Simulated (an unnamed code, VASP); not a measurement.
# CdS (Hawleyite) in two plane-wave programs, part 2 of 2

Aim: how closely do two programs agree when they are given the same cell, functional and k mesh? The cell is taken from a series of runs on this material, whose earlier steps may have relaxed, scaled, displaced or heated it; both programs get it as it stands.

VASP 6.6.1 and the unnamed code.

So far: The starting structure; the unnamed code: single point, HSE06, spin-orbit coupling.

### Step 3. VASP: single point, HSE06, spin-orbit coupling

Level of this step: HSE06, spin-orbit coupling; plane waves and PAW (Cd, S) (VASP).

The same cell, functional, mesh and smearing now go to VASP, with its own data sets.

Lines of VASP's logs that name or quote its potential files are left out.

The run reads the wave functions of an earlier VASP run, which isn't shown here.

INCAR reads:

```
SYSTEM = CdS
PREC = Accurate
ENCUT = 400
EDIFF = 1E-06
NELM = 100
ISMEAR = 0
SIGMA = 0.02
LREAL = .FALSE.
ALGO = Normal
LHFCALC = .TRUE.
AEXX = 0.25
GGA = PE
HFSCREEN = 0.208
LASPH = .TRUE.
LNONCOLLINEAR = .TRUE.
MAGMOM = 0 0 0 0 0 0
NBANDS = 30
GGA_COMPAT = .FALSE.
LSORBIT = .TRUE.
PRECFOCK = Fast
LORBIT = 11
LWAVE = .FALSE.
LCHARG = .FALSE.
KPAR = 8
ISIF = 2
```

POSCAR reads:

```
CdS
1.0
    0.0000000000      2.9582000000      2.9582000000
    2.9582000000      0.0000000000      2.9582000000
    2.9582000000      2.9582000000      0.0000000000
Cd S
1 1
Direct
    0.0000000000      0.0000000000      0.0000000000
    0.2500000000      0.2500000000      0.2500000000
```

KPOINTS reads:

```
Automatic mesh
0
Gamma
4 4 4
0 0 0
```

PAW data sets: Cd and S (PBE family, release 64).

The run is started by

```console
$ mpirun -np 8 vasp_ncl
```

Numbers of over 12 decimals in the logs are rounded to 6 here.

Log:

```text
[banner, memory and clock lines left out]
running    8 mpi-ranks, on    1 nodes
 distrk:  each k-point on    1 cores,    8 groups
 distr:  one band on    1 cores,    1 groups

 POSCAR found type information on POSCAR CdS
 POSCAR found :  2 types and       2 ions
|                                                                             |
|           W    W    AA    RRRRR   N    N  II  N    N   GGGG   !!!           |
|           W    W   A  A   R    R  NN   N  II  NN   N  G    G  !!!           |
|           W    W  A    A  R    R  N N  N  II  N N  N  G       !!!           |
|           W WW W  AAAAAA  RRRRR   N  N N  II  N  N N  G  GGG   !            |
|           WW  WW  A    A  R   R   N   NN  II  N   NN  G    G                |
|           W    W  A    A  R    R  N    N  II  N    N   GGGG   !!!           |
|                                                                             |
|     For optimal performance we recommend to set                             |
|       NCORE = 2 up to number-of-cores-per-socket                            |
|     NCORE specifies how many cores store one orbital (NPAR=cpu/NCORE).      |
|     This setting can greatly improve the performance of VASP for DFT.       |
|     The default, NCORE=1 might be grossly inefficient on modern             |
|     multi-core architectures or massively parallel machines. Do your        |
|     Unfortunately you need to use the default for GW and RPA                |
|     calculations (for HF NCORE is supported but not extensively tested      |
|     yet).                                                                   |
|                                                                             |

 LDA part: xc-table for (Slater+PW92), standard interpolation
 found WAVECAR, reading the header
 POSCAR, INCAR and KPOINTS ok, starting setup
 FFT: planning ... GRIDC
 FFT: planning ... GRID_SOFT
 FFT: planning ... GRID
 reading WAVECAR
 the WAVECAR file was read successfully
 initial charge from wavefunction
 entering main loop
       N       E                     dE             d eps       ncg     rms          rms(c)
DAV:   1    -0.761856110321E+01   -0.76186E+01   -0.32888E-01   606   0.588E+00    0.169E+00
DAV:   2    -0.762141885666E+01   -0.28578E-02   -0.42476E-02   654   0.270E+00    0.956E-01
DAV:   3    -0.762048600786E+01    0.93285E-03   -0.33222E-03   716   0.694E-01    0.621E-01
DAV:   4    -0.762031591314E+01    0.17009E-03   -0.31602E-04   672   0.185E-01    0.377E-01
DAV:   5    -0.762027427851E+01    0.41635E-04   -0.41286E-05   690   0.565E-02    0.225E-01
DAV:   6    -0.762025857289E+01    0.15706E-04   -0.62694E-06   690   0.238E-02    0.130E-01
DAV:   7    -0.762025228339E+01    0.62895E-05   -0.22763E-06   660   0.130E-02    0.745E-02
DAV:   8    -0.762025010771E+01    0.21757E-05   -0.10799E-06   642   0.821E-03    0.430E-02
DAV:   9    -0.762024950965E+01    0.59806E-06   -0.37693E-07   432   0.503E-03
   1 F= -.76202495E+01 E0= -.76202495E+01  d E =-.229913E-21  mag=     0.0000    -0.0000     0.0000
```

OUTCAR, selected parts (step 3):

```text
ion  position               nearest neighbor table
   1  0.000  0.000  0.000-   2 2.56   2 2.56   2 2.56   2 2.56
   2  0.250  0.250  0.250-   1 2.56   1 2.56   1 2.56   1 2.56

  LATTYP: Found a face centered cubic cell.
 ALAT       =     5.9164000000

 Subroutine GETGRP returns: Found 24 space group operations
 (whereof 24 operations were pure point group operations)

The static configuration has the point symmetry T_d .

 Found     10 irreducible k-points:

   k-points           NKPTS =     10   k-points in BZ     NKDIM =     64   number of bands    NBANDS=     30

   dimension x,y,z NGX =    28 NGY =   28 NGZ =   28
   dimension x,y,z NGXF=    56 NGYF=   56 NGZF=   56

   ENCUT  =  400.0 eV  29.40 Ry    5.42 a.u.   6.82  6.82  6.82*2*pi/ulx,y,z

   NELECT =      18.0000    total number of electrons

 k-points in reciprocal lattice and weights: Automatic mesh
   0.00000000  0.00000000  0.00000000       0.016
   0.25000000  0.00000000  0.00000000       0.062
  -0.25000000  0.00000000  0.00000000       0.062
   0.50000000  0.00000000  0.00000000       0.062
   0.25000000  0.25000000  0.00000000       0.094
   0.50000000  0.25000000  0.00000000       0.188
   0.50000000 -0.25000000  0.00000000       0.188
  -0.25000000  0.25000000  0.00000000       0.188
   0.50000000  0.50000000  0.00000000       0.047
  -0.25000000  0.50000000  0.25000000       0.094

  exchange ACFDT corr.  =         0.00000000  see jH, gK, PRB 81, 115126

 average (electrostatic) potential at core
       1 -33.1173       2 -85.7787

 E-fermi :   0.4768

 k-point     1 :       0.0000    0.0000    0.0000
  band No.  band energies     occupation
    ...
     14       0.2838      1.00000
     15       0.3474      1.00000
     16       0.3474      1.00000
     17       0.3474      1.00000
     18       0.3474      1.00000
     19       2.3955      0.00000
     20       2.3955      0.00000
     21       7.7594      0.00000
     22       7.7594      0.00000
     23       8.1511      0.00000
    ...

 k-point     2 :       0.2500    0.0000    0.0000
  band No.  band energies     occupation
    ...
     14      -2.1853      1.00000
     15      -0.0895      1.00000
     16      -0.0895      1.00000
     17      -0.0543      1.00000
     18      -0.0258      1.00000
     19       4.0755      0.00000
     20       4.0755      0.00000
     21       7.6915      0.00000
     22       7.6915      0.00000
     23       8.4269      0.00000
    ...

 k-point     3 :      -0.2500    0.0000    0.0000
  band No.  band energies     occupation
    ...
     14      -2.1853      1.00000
     15      -0.0895      1.00000
     16      -0.0895      1.00000
     17      -0.0543      1.00000
     18      -0.0258      1.00000
     19       4.0755      0.00000
     20       4.0755      0.00000
     21       7.6915      0.00000
     22       7.6915      0.00000
     23       8.4269      0.00000
    ...

  Total       -0.3218417     -0.3218417     -0.3218417      0.0000000      0.0000000      0.0000000
  in kB       -9.9595639     -9.9595639     -9.9595639      0.0000000      0.0000000      0.0000000
  external PRESSURE =      -9.9595639 kB  Pullay stress =       0.0000000 kB

  energy-cutoff  :      400.00
  volume of cell :       51.77
      direct lattice vectors                 reciprocal lattice vectors
     0.000000000  2.958200000  2.958200000    -0.169021702  0.169021702  0.169021702
     2.958200000  0.000000000  2.958200000     0.169021702 -0.169021702  0.169021702
     2.958200000  2.958200000  0.000000000     0.169021702  0.169021702 -0.169021702

 POSITION                                       TOTAL-FORCE (eV/Angst)
 -----------------------------------------------------------------------------------
      0.00000      0.00000      0.00000         0.000000      0.000000      0.000000
      1.47910      1.47910      1.47910        -0.000000     -0.000000     -0.000000
 -----------------------------------------------------------------------------------
    total drift:                               -0.000001      0.000002      0.000000

  FREE ENERGIE OF THE ION-ELECTRON SYSTEM (eV)
  ---------------------------------------------------
  free  energy   TOTEN  =        -7.6202495097 eV

  energy  without entropy=       -7.6202495097  energy(sigma->0) =       -7.62024951

 Spin-Orbit-Coupling matrix elements
 Ion:    1  E_soc:     -0.0533033
 Ion:    2  E_soc:     -0.0020107

 total charge
# of ion       s       p       d       tot
------------------------------------------
    1        0.389   0.301   9.603  10.293
    2        1.312   2.418   0.000   3.730
--------------------------------------------------
tot          1.700   2.719   9.603  14.022

 magnetization (x)
# of ion       s       p       d       tot
------------------------------------------
    1       -0.000   0.000   0.000   0.000
    2        0.000   0.000   0.000   0.000
--------------------------------------------------
tot         -0.000   0.000   0.000   0.000

 magnetization (y)
# of ion       s       p       d       tot
------------------------------------------
    1       -0.000   0.000   0.000   0.000
    2        0.000   0.000   0.000   0.000
--------------------------------------------------
tot         -0.000   0.000   0.000   0.000

 magnetization (z)
# of ion       s       p       d       tot
------------------------------------------
    1        0.000  -0.000  -0.000  -0.000
    2        0.000   0.000   0.000   0.000
--------------------------------------------------
tot          0.000  -0.000  -0.000  -0.000

[... 3 further parts left out ...]
```

The gap is read on the k-mesh alone, so it is an upper bound where the band edges lie off the mesh. The k-mesh is coarse for exact exchange; levels may shift by about 0.1 eV on a finer one.

### Step 4. Comparison

Known differences besides the potentials themselves: spin-orbit coupling enters by fully relativistic files in the unnamed code and inside the spheres in VASP; exact exchange at q = 0 is treated differently, which shows on coarse meshes; VASP keeps PBE cores, the unnamed code makes them for the functional; the data sets hold 26 valence electrons in the unnamed code (on its fully relativistic PAW (standard-fr) files) and 18 in VASP; the cutoff is 420 eV in the unnamed code and 400 eV in VASP; VASP takes a coarser grid for exact exchange (PRECFOCK = Fast). Total energies have different zeros and are not compared.

Compared:

| quantity | unnamed code | VASP | difference |
| --- | --- | --- | --- |
| gap on the k mesh (eV) | 2.046 | 2.048 | -0.002 |

A gap on the mesh is an upper bound, since the band edges may lie between its points.

### Step 5. Outcome

```yaml
difference_in_gap_on_the_k_mesh_single_point_hse06_spin_orbit_coupling: -0.0022 eV
```

What this shows: The difference in gap on the k mesh is -0.0022 eV (single point, HSE06, spin-orbit coupling), within the 0.08 eV picked in this series as the mark of a large difference. The data sets hold unlike numbers of valence electrons (26 in the unnamed code and 18 in VASP), so part of the differences may come from the potentials. How closely two codes agree says nothing of how well the functional describes the real material.

[Lines on the potential files, build, host, timing and source positions are cut from VASP's logs without a mark.]

[Logs are printed without paths, hosts, clocks, repeated set-up lines and the standing remarks that a program may print on its own settings, such as how far it seeks lower states.]

[Hosts, paths, dates, database ids (printed as entryN), source tags and the programs' standing remarks are cut or masked in the printed files.]

[VASP runs that did not converge can be left out without a line of their own.]
